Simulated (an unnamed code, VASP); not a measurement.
**Cross-check of HfS2 between VASP and the unnamed code**

One calculation is typed for both programs; each brings its own data sets. How far apart do they land? The cell is taken from a series of runs on this material, whose earlier steps may have relaxed, scaled, displaced or heated it; both programs get it as it stands.

Method: plane waves, with VASP 6.6.1 beside it; RPBE, in the unnamed code.

**1. The structure**

The structure is trigonal, space group P-3m1 (No. 164). The conventional cell has a = 3.688 Å, b = 3.688 Å, c = 7.693 Å, α = 90.00°, β = 90.00°, γ = 120.00°. Hf has 6 S at 2.57 Å nearest. Nearest to S lie 3 Hf at 2.57 Å. Farther neighbours and most contacts between anions are not listed.

As a file:

```cif
data_structure
_symmetry_space_group_name_H-M 'P 1'
_symmetry_Int_Tables_number 1
_cell_length_a 3.6884
_cell_length_b 3.6884
_cell_length_c 7.6926
_cell_angle_alpha 90.000
_cell_angle_beta 90.000
_cell_angle_gamma 120.000
_cell_volume 90.63
loop_
_atom_site_label
_atom_site_type_symbol
_atom_site_fract_x
_atom_site_fract_y
_atom_site_fract_z
_atom_site_occupancy
Hf1 Hf 0.00000 0.00000 0.00000 1
S2 S 0.66667 0.33333 0.81184 1
S3 S 0.33333 0.66667 0.18816 1
```

**2. VASP: zone-centre phonons, RPBE**

Second derivatives magnify differences that forces hide, and they need a tight electronic threshold.

Lines of VASP's logs that name or quote its potential files are left out.

Contents of INCAR:

```
SYSTEM = HfS2
PREC = Accurate
ENCUT = 500
EDIFF = 1E-08
NELM = 120
ISMEAR = 0
SIGMA = 0.01
LREAL = .FALSE.
ALGO = Normal
GGA = RP
NBANDS = 17
LASPH = .TRUE.
LORBIT = 11
LWAVE = .FALSE.
LCHARG = .FALSE.
ISIF = 2
IBRION = 8
LEPSILON = .TRUE.
GGA_COMPAT = .FALSE.
EFERMI = MIDGAP
KPAR = 2
```

Contents of POSCAR:

```
HfS2
1.0
    3.6884220731      0.0000000000      0.0000000000
   -1.8442110366      3.1942672151      0.0000000000
    0.0000000000      0.0000000000      7.6926134460
Hf S
1 2
Direct
    0.0000000000      0.0000000000      0.0000000000
    0.6666666667      0.3333333333      0.8118400627
    0.3333333333      0.6666666667      0.1881599373
```

Contents of KPOINTS:

```
Automatic mesh
0
Gamma
9 9 4
0 0 0
```

Potentials, in the order of the species: Hf_pv and S (PBE family, release 64).

Run with:

```sh
mpirun -np 2 vasp_std
```

Numbers of over 12 decimals in the logs are rounded to 6 here.

Log:

```text
[banner, memory and clock lines left out]
running    2 mpi-ranks, on    1 nodes
 distrk:  each k-point on    1 cores,    2 groups
 distr:  one band on    1 cores,    1 groups

 POSCAR found type information on POSCAR HfS
 POSCAR found :  2 types and       3 ions
|                                                                             |
|               ----> ADVICE to this user running VASP <----                  |
|                                                                             |
|     You enforced a specific xc type in the INCAR file but a different       |
|     [... a line on the potential file left out ...]
|     I HOPE YOU KNOW WHAT YOU ARE DOING!                                     |
|                                                                             |

 LDA part: xc-table for (Slater+PW92), standard interpolation
 POSCAR, INCAR and KPOINTS ok, starting setup
 FFT: planning ... GRIDC
 FFT: planning ... GRID_SOFT
 FFT: planning ... GRID
 WAVECAR not read
 entering main loop
       N       E                     dE             d eps       ncg     rms          rms(c)
DAV:   1     0.983048678592E+02    0.98305E+02   -0.10485E+04  1510   0.107E+03
DAV:   2    -0.171323907111E+02   -0.11544E+03   -0.11189E+03  1876   0.232E+02
DAV:   3    -0.238537415048E+02   -0.67214E+01   -0.66968E+01  2006   0.500E+01
DAV:   4    -0.239580369076E+02   -0.10430E+00   -0.10420E+00  2106   0.702E+00
DAV:   5    -0.239609055053E+02   -0.28686E-02   -0.28681E-02  2065   0.108E+00    0.455E+01
DAV:   6    -0.220854670284E+02    0.18754E+01   -0.51172E+00  1719   0.109E+01    0.349E+01
DAV:   7    -0.220862512069E+02   -0.78418E-03   -0.19314E+00  2032   0.800E+00    0.356E+00
DAV:   8    -0.220040116924E+02    0.82240E-01   -0.40938E-01  1731   0.347E+00    0.180E+00
DAV:   9    -0.220006781892E+02    0.33335E-02   -0.28949E-02  1948   0.109E+00    0.896E-01
DAV:  10    -0.220004786719E+02    0.19952E-03   -0.37429E-03  1985   0.319E-01    0.383E-01
DAV:  11    -0.220002808925E+02    0.19778E-03   -0.33310E-04  2039   0.122E-01    0.170E-01
DAV:  12    -0.220002036157E+02    0.77277E-04   -0.71802E-05  2074   0.488E-02    0.516E-02
DAV:  13    -0.220001761080E+02    0.27508E-04   -0.33871E-05  2088   0.304E-02    0.266E-02
DAV:  14    -0.220001732239E+02    0.28841E-05   -0.39709E-06  2107   0.120E-02    0.611E-03
DAV:  15    -0.220001732868E+02   -0.62879E-07   -0.21549E-07  1996   0.267E-03    0.366E-03
DAV:  16    -0.220001733351E+02   -0.48317E-07   -0.63323E-08  2053   0.147E-03    0.171E-03
DAV:  17    -0.220001733077E+02    0.27346E-07   -0.93043E-09  1349   0.596E-04    0.747E-04
DAV:  18    -0.220001732988E+02    0.89638E-08   -0.11063E-09  1048   0.222E-04
   1 F= -.22000173E+02 E0= -.22000173E+02  d E =0.000000E+00
 Linear response reoptimize wavefunctions to high precision
DAV:   1    -0.220001733018E+02   -0.30250E-08   -0.49388E-10  1239   0.140E-04
DAV:   2    -0.220001733018E+02   -0.24556E-10   -0.72489E-11   947   0.595E-05
 Linear response G [H, r] |phi>, progress :
  Direction:   1
       N       E                     dE             d eps       ncg     rms
RMM:   1    -0.757391203430E+02   -0.75739E+02    0.11947E+03  1843   0.218E+02
RMM:   2    -0.876996243514E+02   -0.11961E+02   -0.65705E+01  2955   0.375E+01
RMM:   3    -0.880617863061E+02   -0.36216E+00   -0.51370E+00  3078   0.103E+01
RMM:   4    -0.880361473907E+02    0.25639E-01   -0.38354E-01  3221   0.292E+00
RMM:   5    -0.880342850161E+02    0.18624E-02   -0.50785E-02  3379   0.827E-01
RMM:   6    -0.880342427310E+02    0.42285E-04   -0.48640E-03  3300   0.236E-01
RMM:   7    -0.880342914106E+02   -0.48680E-04   -0.16647E-04  3342   0.722E-02
RMM:   8    -0.880342890007E+02    0.24099E-05   -0.10342E-03  3373   0.242E-02
RMM:   9    -0.880342912869E+02   -0.22862E-05   -0.62091E-04  3370   0.983E-03
RMM:  10    -0.880342908815E+02    0.40541E-06   -0.61173E-04  3195   0.570E-03
RMM:  11    -0.880342905075E+02    0.37399E-06    0.11518E-05  3099   0.449E-03
RMM:  12    -0.880342905577E+02   -0.50186E-07   -0.95917E-05  2954   0.412E-03
RMM:  13    -0.880342900626E+02    0.49515E-06   -0.22256E-04  2857   0.399E-03
RMM:  14    -0.880342902978E+02   -0.23523E-06   -0.11837E-04  2759   0.396E-03
RMM:  15    -0.880342905221E+02   -0.22431E-06   -0.14949E-04  2702   0.394E-03
 Linear response G [H, r] |phi>, progress :
  Direction:   2
       N       E                     dE             d eps       ncg     rms
RMM:   1    -0.767931147838E+02   -0.76793E+02    0.11675E+03  1845   0.216E+02
RMM:   2    -0.897588164788E+02   -0.12966E+02   -0.67622E+01  2969   0.373E+01
RMM:   3    -0.900937650734E+02   -0.33495E+00   -0.45189E+00  3072   0.980E+00
RMM:   4    -0.900802311511E+02    0.13534E-01   -0.29174E-01  3182   0.260E+00
RMM:   5    -0.900803563217E+02   -0.12517E-03   -0.41061E-02  3336   0.752E-01
[...]
RMM:  10    -0.178785153051E+01    0.57488E-04    0.93506E-07  6110   0.341E-03    0.116E-03
RMM:  11    -0.178787005288E+01   -0.18522E-04    0.97484E-07  6370   0.110E-03    0.512E-04
RMM:  12    -0.178785474967E+01    0.15303E-04    0.81209E-08  6019   0.583E-04    0.382E-04
RMM:  13    -0.178785608754E+01   -0.13379E-05   -0.16276E-07  5920   0.397E-04    0.114E-04
RMM:  14    -0.178785508599E+01    0.10015E-05   -0.55564E-07  4767   0.335E-04    0.584E-05
[...]
RMM:   6    -0.226630092182E+00    0.28642E-04   -0.42128E-06  7131   0.126E-02    0.865E-03
RMM:   7    -0.226633238514E+00   -0.31463E-05   -0.98184E-07  6925   0.540E-03    0.508E-03
RMM:   8    -0.226623576710E+00    0.96618E-05    0.32824E-07  7036   0.238E-03    0.229E-03
RMM:   9    -0.226622812461E+00    0.76425E-06    0.26889E-07  7138   0.101E-03    0.128E-04
RMM:  10    -0.226622801744E+00    0.10716E-07    0.82737E-08  7828   0.381E-04    0.159E-04
RMM:  11    -0.226623046625E+00   -0.24488E-06    0.55559E-08  7475   0.209E-04    0.714E-05
RMM:  12    -0.226623033278E+00    0.13347E-07    0.59981E-08  7787   0.141E-04    0.600E-05
RMM:  13    -0.226623031000E+00    0.22788E-08    0.23854E-08  7709   0.113E-04    0.197E-05
 first order change of Fermi-energy   0.85988E-04
 force on displaced ion       1 direction 1 :  -3.021   0.000   0.000
 Born effective charge ion    1 direction 1 :   6.698   0.000   0.000
 Linear response progress:
  Degree of freedom:   2/  4
       N       E                     dE             d eps       ncg     rms          rms(c)
RMM:   1    -0.262815857015E+00   -0.26282E+00    0.35312E+00  1658   0.117E+01
RMM:   2    -0.265676267352E+00   -0.28604E-02   -0.37636E-02  2263   0.129E+00    0.421E-01
RMM:   3    -0.264371220704E+00    0.13050E-02   -0.21986E-03  2900   0.244E-01    0.204E-01
RMM:   4    -0.263687583786E+00    0.68364E-03   -0.25821E-04  2997   0.884E-02    0.140E-01
RMM:   5    -0.263015228134E+00    0.67236E-03   -0.25210E-04  2794   0.961E-02    0.219E-02
RMM:   6    -0.263040869534E+00   -0.25641E-04   -0.40805E-05  3121   0.239E-02    0.192E-02
RMM:   7    -0.263081787997E+00   -0.40918E-04   -0.52029E-06  2824   0.151E-02    0.768E-03
RMM:   8    -0.263090867076E+00   -0.90791E-05   -0.29003E-07  2866   0.495E-03    0.303E-03
RMM:   9    -0.263091898304E+00   -0.10312E-05   -0.38911E-07  3060   0.244E-03    0.554E-04
RMM:  10    -0.263092733870E+00   -0.83557E-06   -0.28823E-06  3226   0.940E-04    0.421E-04
RMM:  11    -0.263092480741E+00    0.25313E-06   -0.63532E-07  3218   0.483E-04    0.155E-04
RMM:  12    -0.263092486021E+00   -0.52804E-08   -0.17158E-07  3190   0.272E-04    0.458E-05
RMM:  13    -0.263092529637E+00   -0.43616E-07   -0.70918E-08  3487   0.144E-04    0.132E-05
RMM:  14    -0.263092532258E+00   -0.26210E-08    0.10894E-07  3203   0.106E-04    0.675E-06
RMM:  15    -0.263092529769E+00    0.24893E-08    0.43893E-08  3425   0.863E-05    0.586E-06
 first order change of Fermi-energy   0.77504E-04
 force on displaced ion       1 direction 3 :   0.000   0.000 -15.599
 Born effective charge ion    1 direction 3 :   0.000   0.000   1.085
 Linear response progress:
  Degree of freedom:   3/  4
       N       E                     dE             d eps       ncg     rms          rms(c)
RMM:   1    -0.104213040369E+00   -0.10421E+00    0.24546E-02 13888   0.190E+00
RMM:   2    -0.104509412071E+00   -0.29637E-03   -0.28114E-03  9356   0.326E-01    0.445E-01
RMM:   3    -0.105009403317E+00   -0.49999E-03   -0.41110E-04  9853   0.105E-01    0.266E-01
RMM:   4    -0.105875738907E+00   -0.86634E-03   -0.35088E-04  9428   0.944E-02    0.269E-02
RMM:   5    -0.105710962544E+00    0.16478E-03   -0.27012E-05  9955   0.255E-02    0.153E-02
RMM:   6    -0.105704793587E+00    0.61690E-05   -0.27658E-06 10212   0.820E-03    0.704E-03
RMM:   7    -0.105749269476E+00   -0.44476E-04   -0.87037E-07  9563   0.470E-03    0.212E-03
RMM:   8    -0.105738153994E+00    0.11115E-04   -0.10945E-07  9895   0.147E-03    0.119E-03
RMM:   9    -0.105737425569E+00    0.72843E-06   -0.17516E-08 10529   0.623E-04    0.114E-04
RMM:  10    -0.105737692322E+00   -0.26675E-06    0.17810E-08 10656   0.201E-04    0.559E-05
RMM:  11    -0.105737659852E+00    0.32470E-07   -0.46741E-09 11067   0.118E-04    0.196E-05
RMM:  12    -0.105737704109E+00   -0.44256E-07   -0.24965E-08 11575   0.940E-05    0.197E-05
RMM:  13    -0.105737748274E+00   -0.44166E-07    0.16110E-11 11503   0.846E-05    0.293E-06
RMM:  14    -0.105737734148E+00    0.14126E-07   -0.86030E-09 11366   0.816E-05    0.502E-06
RMM:  15    -0.105737737719E+00   -0.35703E-08   -0.12878E-08 10463   0.807E-05    0.891E-07
 first order change of Fermi-energy  -0.11100E+00
 force on displaced ion       2 direction 1 :  -4.250  -0.001  -0.001
 Born effective charge ion    2 direction 1 :  -3.370   0.000   0.000
 Linear response progress:
  Degree of freedom:   4/  4
       N       E                     dE             d eps       ncg     rms          rms(c)
RMM:   1    -0.130280307445E+00   -0.13028E+00    0.17644E-02  3611   0.187E+00
RMM:   2    -0.128714383625E+00    0.15659E-02   -0.26429E-03  2433   0.315E-01    0.525E-01
RMM:   3    -0.128852252168E+00   -0.13787E-03   -0.42548E-04  2476   0.955E-02    0.285E-01
RMM:   4    -0.129126690514E+00   -0.27444E-03   -0.15807E-04  2657   0.518E-02    0.589E-02
RMM:   5    -0.129110554686E+00    0.16136E-04   -0.11851E-05  2577   0.186E-02    0.155E-02
RMM:   6    -0.129077109835E+00    0.33445E-04   -0.20640E-06  2518   0.646E-03    0.747E-03
RMM:   7    -0.129069622081E+00    0.74878E-05   -0.56371E-07  2612   0.350E-03    0.161E-03
RMM:   8    -0.129076469486E+00   -0.68474E-05   -0.25864E-07  2689   0.128E-03    0.616E-04
RMM:   9    -0.129076447510E+00    0.21976E-07    0.85982E-09  2625   0.497E-04    0.236E-04
RMM:  10    -0.129075201272E+00    0.12462E-05    0.15994E-08  2591   0.329E-04    0.108E-04
RMM:  11    -0.129075515746E+00   -0.31447E-06   -0.37356E-08  2702   0.132E-04    0.716E-05
RMM:  12    -0.129075645457E+00   -0.12971E-06    0.67124E-08  2738   0.104E-04    0.325E-05
RMM:  13    -0.129075566761E+00    0.78696E-07    0.12334E-07  2980   0.782E-05    0.154E-05
RMM:  14    -0.129075596972E+00   -0.30211E-07    0.12390E-07  3014   0.733E-05    0.473E-06
RMM:  15    -0.129075592813E+00    0.41591E-08    0.20391E-07  2899   0.704E-05    0.352E-06
RMM:  16    -0.129075590609E+00    0.22032E-08    0.21233E-07  2641   0.700E-05    0.111E-06
RMM:  17    -0.129075592645E+00   -0.20353E-08    0.21719E-07  2525   0.698E-05    0.797E-07
RMM:  18    -0.129075593085E+00   -0.43993E-09    0.23417E-07  2497   0.698E-05    0.199E-07
RMM:  19    -0.129075593030E+00    0.54518E-10    0.25501E-07  2448   0.697E-05    0.967E-08
 first order change of Fermi-energy   0.12645E+00
 force on displaced ion       2 direction 3 :  -0.000   0.000  -9.504
 Born effective charge ion    2 direction 3 :   0.000   0.000  -0.542
 Born effective charges drift removed
 Linear response finished
```

[end of part 1 of 3]

[Lines on the potential files, build, host, timing and source positions are cut from VASP's logs without a mark.]

[Logs are printed without paths, hosts, clocks, repeated set-up lines and the standing remarks that a program may print on its own settings, such as how far it seeks lower states.]

[Hosts, paths, dates, database ids (printed as entryN), source tags and the programs' standing remarks are cut or masked in the printed files.]

[VASP runs that did not converge can be left out without a line of their own.]
